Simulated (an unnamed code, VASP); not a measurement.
## CuCl (Nantokite) in two plane-wave programs

Aim: how closely do two programs agree when they are given the same cell, functional and k mesh? The cell is taken from a series of runs on this material, whose earlier steps may have relaxed, scaled, displaced or heated it; both programs get it as it stands.

Method: plane waves, with VASP 6.6.1 beside it; LDA, in the unnamed code.

In doubt: a PseudoDojo file used here is known to give poor structures and forces (step 2), which bears on pressures, cells, forces and phonons.

## (1) The structure

Symmetry: F-43m, No. 216, cubic system. Conventional cell: a = 5.207 Å, b = 5.207 Å, c = 5.207 Å, α = 90.00°, β = 90.00°, γ = 90.00°. Cu has 4 Cl at 2.25 Å nearest. Cl has 4 Cu at 2.25 Å nearest. Farther neighbours and most contacts between anions are not listed.

## (2) the unnamed code: relaxation of cell and atoms, LDA

Unnamed-code runs on norm-conserving files, of PseudoDojo where its log says so.

The relaxed volume is the usual yardstick between codes: in a stiff, nearly cubic crystal its relative difference is about their pressure difference at one cell divided by the bulk modulus.

input.yaml

```yaml
crystal:
  lattice:
    - [0.0, 2.6033851107, 2.6033851107]
    - [2.6033851107, 0.0, 2.6033851107]
    - [2.6033851107, 2.6033851107, 0.0]
  atoms:
    - { symbol: Cu, position: [0.0, 0.0, 0.0] }
    - { symbol: Cl, position: [0.25, 0.25, 0.25] }
kpoints:
  mp_grid: { grid: [8, 8, 8] }
hamiltonian:
  xc: lda
  pseudopotentials: { kind: nc, accuracy: standard }
scf:
  occupations: { method: gaussian, width: 0.02 }
output:
  forces: true
  stress: true
  eigenvalues: true
basis:
  ecutwfc: 1142.878
relax:
  adjacent_minimum: "off"
  f_tol: 0.003
  max_steps: 80
  cell: { stress_tol: 0.03 }
```

The run is started by

```bash
> dft run input.yaml --threads 4 --pin off --max-ram 16384MiB --backend cpu --events-out ev --progress --plain --runs-dir out
```

Log:

```text
Warning: basis.ecutwfc = 1142.878 eV is below the records' recommended 1251.723767 eV, and the density's cutoff is lower with it unless basis.ecutrho_ratio is high enough to keep the records' density cutoff: compare with a run at a higher cutoff
Engine: dft, aarch64-unknown-linux-gnu
Pseudopotentials: kind: nc
Pseudopotential: Cu, nc, valence charge 19, recommended cutoff 1251.723767 eV (normal), Cu.nc.paw (PseudoDojo's, or run here from an input of PseudoDojo's; its table is named by hamiltonian.pseudopotentials.accuracy)
Pseudopotential: Cl, nc, valence charge 7, recommended cutoff 761.918815 eV (normal), Cl.nc.paw (PseudoDojo's, or run here from an input of PseudoDojo's; its table is named by hamiltonian.pseudopotentials.accuracy)
Functional definition: SPW92
  exchange = slater_x
  correlation = pw_c
Crystal: 2 atoms, lattice volume = 35.289 Å³
Basis set: ecut = 1142.878 eV, 3119 PW (Γ)
Bands: 17, of which v1, the nominal top of the filled ones, is band 13 counted from 1 (12 counted from 0)
Symmetry: 24 space group operations
Space group: F-43m (ITA 216), of the structure as read, at distance tolerance 3.3e-5 Å
k-points: 29 of 512 (time reversal used)
Non-local potential: Cu, projectors of the file, l = 0: 2, l = 1: 2, l = 2: 2
Non-local potential: Cl, projectors of the file, l = 0: 2, l = 1: 2, l = 2: 2
Initial density: superposition of atomic densities (chi_scale 0.1, normalization cell, long waves kept (reshape's long-wave potential 0.00 eV rms))
Initial wavefunctions: pseudopotential atomic-orbital guess
Functional: x = slater, c = lda
SCF iter   1: F=—  HF=-5603.358071 eV  |F-HF|=—  |Δ(HF+E_count)|=         —  Δρ=1.00e-1  dr2=2.84e0  ethr=3.10e-3  ⟨swp⟩=6.9  Hψ=2950  notcnv=0
preconditioner: auto → none  [insulator: Δε(μ)=1.633 eV  Ē_g=11.756 eV  σ=0.020 eV  W_gap=1.00  n_scr=14 (ndim 8)  ℏωp=26.5 eV  f_vac=0.053  D(μ)=0.00/eV (n_scr^D=0)  ε∞_Penn≈6.1]
SCF iter   2: F=—  HF=-5603.065911 eV  |F-HF|=—  |Δ(HF+E_count)|=   2.92e-1  Δρ=1.02e-1  dr2=2.51e0  ethr=3.10e-3  ⟨swp⟩=3.0  Hψ=1334  notcnv=0
SCF iter   3: F=—  HF=-5602.574819 eV  |F-HF|=—  |Δ(HF+E_count)|=   4.91e-1  Δρ=1.42e-2  dr2=5.03e-2  ethr=3.10e-3  ⟨swp⟩=4.0  Hψ=1317  notcnv=0
SCF iter   4: F=—  HF=-5602.561290 eV  |F-HF|=—  |Δ(HF+E_count)|=   1.35e-2  Δρ=4.36e-3  dr2=2.19e-3  ethr=1.93e-4  ⟨swp⟩=3.1  Hψ=950  notcnv=0
SCF iter   5: F=—  HF=-5602.560788 eV  |F-HF|=—  |Δ(HF+E_count)|=   5.02e-4  Δρ=1.15e-3  dr2=2.98e-4  ethr=8.43e-6  ⟨swp⟩=2.1  Hψ=717  notcnv=0
SCF iter   6: F=—  HF=-5602.560743 eV  |F-HF|=—  |Δ(HF+E_count)|=   4.53e-5  Δρ=2.26e-4  dr2=1.34e-5  ethr=1.14e-6  ⟨swp⟩=2.0  Hψ=638  notcnv=0
SCF iter   7: F=—  HF=-5602.560847 eV  |F-HF|=—  |Δ(HF+E_count)|=   1.04e-4  Δρ=5.06e-5  dr2=6.75e-7  ethr=5.17e-8  ⟨swp⟩=2.1  Hψ=687  notcnv=0
SCF iter   8: F=-5602.560847 eV  HF=-5602.560847 eV  |F-HF|=5.40e-9  |Δ(HF+E_count)|=   1.76e-7  Δρ=5.67e-6  dr2=6.78e-9  ethr=3.85e-10  ⟨swp⟩=6.9  Hψ=2490  notcnv=0
SCF 1 converged in 8 iterations: F = -5602.560847 eV  dr2 = 6.78e-9
relax step   1: F+E_penalty+E_count = -5602.56084667 eV  Δ(F+E_penalty+E_count) = +0.000e0 eV  max|allowed force component| = 4.441e-16 eV/Å  Δτ_max = 0.0000 Å  P = -0.005 GPa  Ω = 35.289 Å³  (8 SCF iters, dr2 threshold 1.00e-7 eV, accepted)
Initial density: handed on by an earlier stage of this run
Initial wavefunctions: pseudopotential atomic-orbital guess (no wavefunctions were taken with the density)
iter 1 solved again at ethr=1.35e-6 eV; its pass at ethr=3.10e-3 eV (dr2=3.51e-4 eV) is discarded
SCF iter   1: F=—  HF=-5602.560717 eV  |F-HF|=—  |Δ(HF+E_count)|=         —  Δρ=1.82e-5  dr2=8.88e-8  ethr=1.35e-6  ⟨swp⟩=3.0  Hψ=4273  notcnv=0
eigensolver tolerance schedule: the retry pair's looser diagonalisation over-reported the residual by 3953.80 of it (diagonalisation noise at an unbounded share of the residual, at the tolerance the schedule requests for it); recorded, not acted on — ethr = c·dr2/N_el stays at c = 1.0e-1
preconditioner: auto → none  [insulator: Δε(μ)=0.621 eV  Ē_g=10.931 eV  σ=0.020 eV  W_gap=1.00  n_scr=14 (ndim 8)  ℏωp=26.5 eV  f_vac=0.097  D(μ)=0.00/eV (n_scr^D=0)  ε∞_Penn≈6.9]
SCF iter   2: F=—  HF=-5602.560847 eV  |F-HF|=—  |Δ(HF+E_count)|=   1.30e-4  Δρ=3.15e-5  dr2=2.49e-7  ethr=3.42e-10  ⟨swp⟩=3.4  Hψ=1182  notcnv=0
SCF iter   3: F=—  HF=-5602.560847 eV  |F-HF|=—  |Δ(HF+E_count)|=   5.53e-8  Δρ=8.39e-6  dr2=1.92e-8  ethr=3.42e-10  ⟨swp⟩=2.2  Hψ=681  notcnv=0
SCF iter   4: F=—  HF=-5602.560847 eV  |F-HF|=—  |Δ(HF+E_count)|=   3.36e-9  Δρ=4.79e-6  dr2=6.25e-9  ethr=7.37e-11  ⟨swp⟩=1.0  Hψ=493  notcnv=0
SCF iter   5: F=—  HF=-5602.560847 eV  |F-HF|=—  |Δ(HF+E_count)|=  6.37e-12  Δρ=4.47e-6  dr2=5.31e-9  ethr=2.40e-11  ⟨swp⟩=3.5  Hψ=1026  notcnv=0
SCF iter   6: F=—  HF=-5602.560847 eV  |F-HF|=—  |Δ(HF+E_count)|=   1.11e-9  Δρ=2.03e-6  dr2=1.04e-9  ethr=2.04e-11  ⟨swp⟩=1.3  Hψ=516  notcnv=0
SCF iter   7: F=—  HF=-5602.560847 eV  |F-HF|=—  |Δ(HF+E_count)|=  2.09e-10  Δρ=3.10e-7  dr2=2.49e-11  ethr=4.01e-12  ⟨swp⟩=2.0  Hψ=636  notcnv=0
SCF iter   8: F=-5602.560847 eV  HF=-5602.560847 eV  |F-HF|=3.64e-12  |Δ(HF+E_count)|=  2.73e-12  Δρ=5.80e-8  dr2=6.39e-13  ethr=1.00e-12  ⟨swp⟩=6.8  Hψ=2292  notcnv=0
SCF 2 converged in 8 iterations: F = -5602.560847 eV  dr2 = 6.39e-13
relax step   2: F+E_penalty+E_count = -5602.56084668 eV  Δ(F+E_penalty+E_count) = -3.775e-9 eV  max|allowed force component| = 3.886e-16 eV/Å  Δτ_max = 0.0000 Å  P = -0.005 GPa  Ω = 35.289 Å³  stress off target by 5.00e-3 GPa  SCF on the basis re-selected at this cell (its energy is not comparable with the rows above)  (8 SCF iters)
basis re-selected at this cell: Δ(F+E_penalty+E_count) = -3.775e-9 eV, ΔP = -0.000 GPa vs the last step (what re-selecting the basis moved, of the pressure what is left beyond the Pulay correction that the steps carried, after the strain that the cell walked since its last selection, with what the two solves' SCF thresholds leave and, on support functions, any second-order correction that the steps lacked; it is no m [...]
SCF converged after 8 iterations
Free energy (F): -5602.560847 eV
Harris-Foulkes:  -5602.560847 eV  (|F-HF|=3.64e-12)
Internal energy: -5602.560847 eV  (E = F + TS)
E sigma→0 (E₀):  -5602.560847 eV
Fermi energy:    9.133103 eV
--- Per-component energies (eV) ---
  E_band       = -488.294913
  E_kinetic    = 2531.194417
  E_local      = -5860.915004  (includes V_loc(G=0)·N_el)
  E_nonlocal   = -859.670754
  E_hartree    = 2231.522094
  E_xc         = -750.381126
  E_vxc        = -761.947693  (∫ρ·V_xc dr)
  E_ewald      = -2894.310474
  E_smearing   = -0.000000  (= −TS)
  E_closure    = -0.000000  (closes the sum)
  Σ components = -5602.560847   (vs F -5602.560847, Δ=0.00e0)
--- Forces (eV/Å), atoms counted from 1 ---
  atom   1  Cu     0.00000000    -0.00000000     0.00000000
  atom   2  Cl    -0.00000000    -0.00000000     0.00000000
  max |Σ_I F_I| component: 1.25e-16 eV/Å
--- Stress (GPa, compression-positive) ---
       -0.005001       0.000000      -0.000000
        0.000000      -0.005001       0.000000
       -0.000000       0.000000      -0.005001
  P = ⅓ Tr σ = -0.0050 GPa (-0.050 kbar)
--- Band table (eV; the first three rows and the last of 29) ---
  k-point 0: bands = [... 9 lower, 6.8409, 8.8225, 8.8225, 8.8225, 9.4430, 15.3516, 15.3516, 15.3516]
  k-point 1: bands = [... 9 lower, 6.8290, 8.3322, 8.7232, 8.7232, 10.1843, 15.0477, 15.5838, 15.5838]
  k-point 2: bands = [... 9 lower, 6.8287, 7.6999, 8.4779, 8.4779, 11.2040, 14.8659, 15.9324, 15.9324]
  k-point 28: bands = [... 9 lower, 6.7254, 7.0646, 7.3285, 7.7432, 13.8181, 14.5143, 16.3743, 16.4963]
--- Relaxed structure (1 steps of the walk, 1 accepted, 1 SCFs on fresh bases) ---
  F+E_penalty+E_count = -5602.56084668 eV   max|allowed force component| = 3.886e-16 eV/Å   (the final SCF, on the basis selected at the relaxed cell)
  cell:  # Å, volume = 35.2895 Å³
    - [0.0, 2.6033851107, 2.6033851107]
    - [2.6033851107, 0.0, 2.6033851107]
    - [2.6033851107, 2.6033851107, 0.0]
  atoms:
    - { symbol: Cu, position: [0.0, 0.0, 0.0] }
    - { symbol: Cl, position: [0.25, 0.25, 0.25] }
```

The job ended after 4.1 s (4 threads of Arm Neoverse V1, shared host; peak memory 0.42 GiB).

Reading the cycles: dr2 is the Hartree energy of the density residual (eV), the measure of convergence; HF is the Harris–Foulkes estimate of the energy, which meets the free energy F at convergence.

## (3) VASP: relaxation of cell and atoms, LDA

The same cell, functional (in two slightly different forms), mesh and smearing now go to VASP, with its own data sets.

Lines of VASP's logs that name or quote its potential files are left out.

INCAR

```
SYSTEM = CuCl
PREC = Accurate
ENCUT = 600
EDIFF = 1E-07
NELM = 120
ISMEAR = 0
SIGMA = 0.02
LREAL = .FALSE.
ALGO = Normal
GGA = CA
NBANDS = 15
LASPH = .TRUE.
LORBIT = 11
LWAVE = .FALSE.
LCHARG = .FALSE.
ISIF = 3
IBRION = 2
NSW = 80
EDIFFG = -0.005
GGA_COMPAT = .FALSE.
NELMIN = 4
EFERMI = MIDGAP
KPAR = 2
```

POSCAR

```
CuCl
1.0
    0.0000000000      2.6033850000      2.6033850000
    2.6033850000      0.0000000000      2.6033850000
    2.6033850000      2.6033850000      0.0000000000
Cu Cl
1 1
Direct
    0.0000000000      0.0000000000      0.0000000000
    0.2500000960      0.2500000960      0.2500000960
```

KPOINTS

```
Automatic mesh
0
Gamma
8 8 8
0 0 0
```

PAW data sets: Cu and Cl (LDA family, release 64).

The run is started by

```bash
> mpirun -np 2 vasp_std
```

Log:

```text
[banner, memory and clock lines left out]
running    2 mpi-ranks, on    1 nodes
 distrk:  each k-point on    1 cores,    2 groups
 distr:  one band on    1 cores,    1 groups

 POSCAR found type information on POSCAR CuCl
 POSCAR found :  2 types and       2 ions
 LDA part: xc-table for (Slater(with rela. corr.)+CA(PZ))
 , standard interpolation
 POSCAR, INCAR and KPOINTS ok, starting setup
 FFT: planning ... GRIDC
 FFT: planning ... GRID_SOFT
 FFT: planning ... GRID
 WAVECAR not read
 entering main loop
       N       E                     dE             d eps       ncg     rms          rms(c)
DAV:   1     0.123239649421E+03    0.12324E+03   -0.95080E+03   885   0.173E+03
DAV:   2     0.229520269556E+01   -0.12094E+03   -0.10967E+03   947   0.301E+02
DAV:   3    -0.781343527298E+01   -0.10109E+02   -0.99499E+01  1108   0.903E+01
DAV:   4    -0.808281965924E+01   -0.26938E+00   -0.26911E+00  1032   0.136E+01
DAV:   5    -0.809336055605E+01   -0.10541E-01   -0.10540E-01  1287   0.315E+00    0.654E+00
DAV:   6    -0.794345053114E+01    0.14991E+00   -0.23393E+00   968   0.469E+01    0.394E+00
DAV:   7    -0.781243654505E+01    0.13101E+00   -0.67003E-01   947   0.264E+01    0.216E+00
DAV:   8    -0.780617973337E+01    0.62568E-02   -0.18152E-02  1137   0.129E+00    0.658E-01
DAV:   9    -0.780432969584E+01    0.18500E-02   -0.49463E-03  1104   0.231E+00    0.428E-02
DAV:  10    -0.780436940343E+01   -0.39708E-04   -0.54614E-04  1327   0.307E-01    0.226E-02
DAV:  11    -0.780437508532E+01   -0.56819E-05   -0.35902E-05  1354   0.103E-01    0.117E-02
DAV:  12    -0.780437273672E+01    0.23486E-05   -0.44720E-06  1361   0.261E-02    0.798E-03
DAV:  13    -0.780437231139E+01    0.42533E-06   -0.14675E-06  1326   0.317E-02    0.207E-03
DAV:  14    -0.780437230521E+01    0.61746E-08   -0.17076E-07   867   0.712E-03
   1 F= -.78043723E+01 E0= -.78043723E+01  d E =-.780437E+01
 curvature:   0.00 expect dE= 0.000E+00 dE for cont linesearch  0.000E+00
 trial: gam= 0.00000 g(F)=  0.428E-40 g(S)=  0.530E-03 ort = 0.000E+00 (trialstep = 0.100E+01)
 search vector abs. value=  0.530E-03
 bond charge predicted
       N       E                     dE             d eps       ncg     rms          rms(c)
DAV:   1    -0.781515516252E+01   -0.10783E-01   -0.15673E-01   870   0.911E+00    0.797E-01
DAV:   2    -0.780780523065E+01    0.73499E-02   -0.69320E-02   870   0.811E+00    0.277E-01
DAV:   3    -0.780491639687E+01    0.28888E-02   -0.12542E-02   877   0.377E+00    0.142E-01
DAV:   4    -0.780463920365E+01    0.27719E-03   -0.91548E-04  1391   0.416E-01    0.650E-02
DAV:   5    -0.780459458863E+01    0.44615E-04   -0.10796E-04  1364   0.256E-01    0.226E-02
DAV:   6    -0.780458048248E+01    0.14106E-04   -0.28474E-05  1340   0.573E-02    0.640E-03
DAV:   7    -0.780458056048E+01   -0.78003E-07   -0.15192E-06   989   0.935E-03    0.325E-03
DAV:   8    -0.780458049080E+01    0.69680E-07   -0.37352E-07  1351   0.140E-02
   2 F= -.78045805E+01 E0= -.78045805E+01  d E =-.208186E-03
 trial-energy change:   -0.000208  1 .order   -0.000217   -0.000530    0.000095
 step:   0.8355(harm=  0.8472)  dis= 0.00000  next Energy=    -7.804588 (dE=-0.216E-03)
 bond charge predicted
       N       E                     dE             d eps       ncg     rms          rms(c)
DAV:   1    -0.780487792294E+01   -0.29736E-03   -0.42246E-03   870   0.149E+00    0.133E-01
DAV:   2    -0.780468246734E+01    0.19546E-03   -0.19446E-03   870   0.134E+00    0.476E-02
DAV:   3    -0.780459801657E+01    0.84451E-04   -0.35972E-04   891   0.645E-01    0.230E-02
DAV:   4    -0.780459084823E+01    0.71683E-05   -0.24289E-05  1392   0.610E-02    0.109E-02
DAV:   5    -0.780458959477E+01    0.12535E-05   -0.30866E-06  1395   0.493E-02    0.340E-03
DAV:   6    -0.780458921655E+01    0.37822E-06   -0.77375E-07  1354   0.132E-02    0.111E-03
DAV:   7    -0.780458921767E+01   -0.11150E-08   -0.47847E-08   547   0.182E-03
   3 F= -.78045892E+01 E0= -.78045892E+01  d E =-.216912E-03
 curvature:  -0.42 expect dE=-0.119E-07 dE for cont linesearch -0.119E-07
 trial: gam=-0.00724 g(F)=  0.485E-41 g(S)=  0.282E-07 ort = 0.386E-05 (trialstep = 0.967E+00)
 search vector abs. value=  0.101E-09
 reached required accuracy - stopping structural energy minimisation
```

Parts of OUTCAR (step 3):

```text
ion  position               nearest neighbor table
   1  0.000  0.000  0.000-   2 2.25   2 2.25   2 2.25   2 2.25
   2  0.250  0.250  0.250-   1 2.25   1 2.25   1 2.25   1 2.25

  LATTYP: Found a face centered cubic cell.
 ALAT       =     5.2067700000

 Subroutine GETGRP returns: Found 24 space group operations
 (whereof 24 operations were pure point group operations)

The static configuration has the point symmetry T_d .

 Found     29 irreducible k-points:

   k-points           NKPTS =     29   k-points in BZ     NKDIM =     29   number of bands    NBANDS=     15

   dimension x,y,z NGX =    30 NGY =   30 NGZ =   30
   dimension x,y,z NGXF=    60 NGYF=   60 NGZF=   60

   ENCUT  =  600.0 eV  44.10 Ry    6.64 a.u.   7.35  7.35  7.35*2*pi/ulx,y,z

   NELECT =      18.0000    total number of electrons

 k-points in reciprocal lattice and weights: Automatic mesh
   0.00000000  0.00000000  0.00000000       0.002
   0.12500000  0.00000000  0.00000000       0.016
   0.25000000  0.00000000  0.00000000       0.016
   0.37500000  0.00000000  0.00000000       0.016
   0.50000000  0.00000000  0.00000000       0.008
   0.12500000  0.12500000  0.00000000       0.012
   0.25000000  0.12500000  0.00000000       0.047
   0.37500000  0.12500000  0.00000000       0.047
   0.50000000  0.12500000  0.00000000       0.047
[...]
-0.37500000  0.50000000  0.12500000       0.023
  -0.25000000  0.50000000  0.25000000       0.012

 average (electrostatic) potential at core
       1 -66.2622       2 -96.3473

 E-fermi :   5.0335

 k-point     1 :       0.0000    0.0000    0.0000
  band No.  band energies     occupation
    ...
      5       2.7504      2.00000
      6       2.7504      2.00000
      7       4.7060      2.00000
      8       4.7060      2.00000
      9       4.7060      2.00000
     10       5.3611      0.00000
     11      11.3920      0.00000
     12      11.3920      0.00000
     13      11.3920      0.00000
     14      16.7450      0.00000
    ...

 k-point     2 :       0.1250    0.0000    0.0000
  band No.  band energies     occupation
    ...
      5       2.7387      2.00000
      6       2.7387      2.00000
      7       4.2245      2.00000
      8       4.6082      2.00000
      9       4.6082      2.00000
     10       6.0955      0.00000
     11      11.0635      0.00000
     12      11.6252      0.00000
     13      11.6252      0.00000
     14      16.1204      0.00000
    ...

 k-point     3 :       0.2500    0.0000    0.0000
  band No.  band energies     occupation
    ...
      5       2.7381      2.00000
      6       2.7381      2.00000
      7       3.5983      2.00000
      8       4.3666      2.00000
      9       4.3666      2.00000
     10       7.1221      0.00000
     11      10.8346      0.00000
     12      11.9708      0.00000
     13      11.9708      0.00000
     14      15.8709      0.00000
    ...

  Total        0.0006238      0.0006238      0.0006238      0.0000000     -0.0000000      0.0000000
  in kB        0.0281758      0.0281758      0.0281758      0.0000000     -0.0000000      0.0000000
  external PRESSURE =       0.0281758 kB  Pullay stress =       0.0000000 kB

  energy-cutoff  :      600.00
  volume of cell :       35.47
      direct lattice vectors                 reciprocal lattice vectors
    -0.000000000  2.607873623  2.607873623    -0.191727082  0.191727082  0.191727082
     2.607873623  0.000000000  2.607873623     0.191727082 -0.191727082  0.191727082
     2.607873623  2.607873623 -0.000000000     0.191727082  0.191727082 -0.191727082

 POSITION                                       TOTAL-FORCE (eV/Angst)
 -----------------------------------------------------------------------------------
      0.00000      0.00000      0.00000         0.000000     -0.000000      0.000000
      1.30394      1.30394      1.30394        -0.000000      0.000000     -0.000000
 -----------------------------------------------------------------------------------
    total drift:                               -0.000421     -0.000421     -0.000421

  FREE ENERGIE OF THE ION-ELECTRON SYSTEM (eV)
  ---------------------------------------------------
  free  energy   TOTEN  =        -7.8045892177 eV

  energy  without entropy=       -7.8045892177  energy(sigma->0) =       -7.80458922

 reached required accuracy - stopping structural energy minimisation

 total charge
# of ion       s       p       d       tot
------------------------------------------
    1        0.324   0.335   9.378  10.037
    2        1.579   3.501   0.000   5.080
--------------------------------------------------
tot          1.903   3.836   9.378  15.117

[... 3 further parts left out ...]
```

CONTCAR:

```
CuCl
   1.00000000000000
    -0.0000000000000000    2.6078736231780768    2.6078736231780768
     2.6078736231780768    0.0000000000000000    2.6078736231780768
     2.6078736231780768    2.6078736231780768   -0.0000000000000000
  Cu              Cl
     1     1
Direct
     0.0000000000000000    0.0000000000000000    0.0000000000000000
     0.2500000960000008    0.2500000960000008    0.2500000960000008
```

## (4) Differences

Known differences besides the potentials themselves: the two LDA forms differ slightly; the data sets hold 26 valence electrons in the unnamed code (on norm-conserving files, of PseudoDojo where its log says so) and 18 in VASP; the cutoff is 1142.88 eV in the unnamed code and 600 eV in VASP; VASP's log shows a relativistic correction to its local exchange, the unnamed code's none; the unnamed code adds a Pulay correction to the stress that steers its cell, VASP none; the unnamed code's log warns that its cutoff lies below the recommended one. Total energies have different zeros and are not compared.

Compared:

```
                                         quantity  unnamed  VASP  difference
                                      volume (Å³)   35.29  35.47     -0.52 %
edge a after relaxation, in the typed setting (Å)   3.682  3.688     -0.17 %
```

[end of part 1 of 2]

[Lines on the potential files, build, host, timing and source positions are cut from VASP's logs without a mark.]

[Logs are printed without paths, hosts, clocks, repeated set-up lines and the standing remarks that a program may print on its own settings, such as how far it seeks lower states.]

[Hosts, paths, dates, database ids (printed as entryN), source tags and the programs' standing remarks are cut or masked in the printed files.]

[VASP runs that did not converge can be left out without a line of their own.]
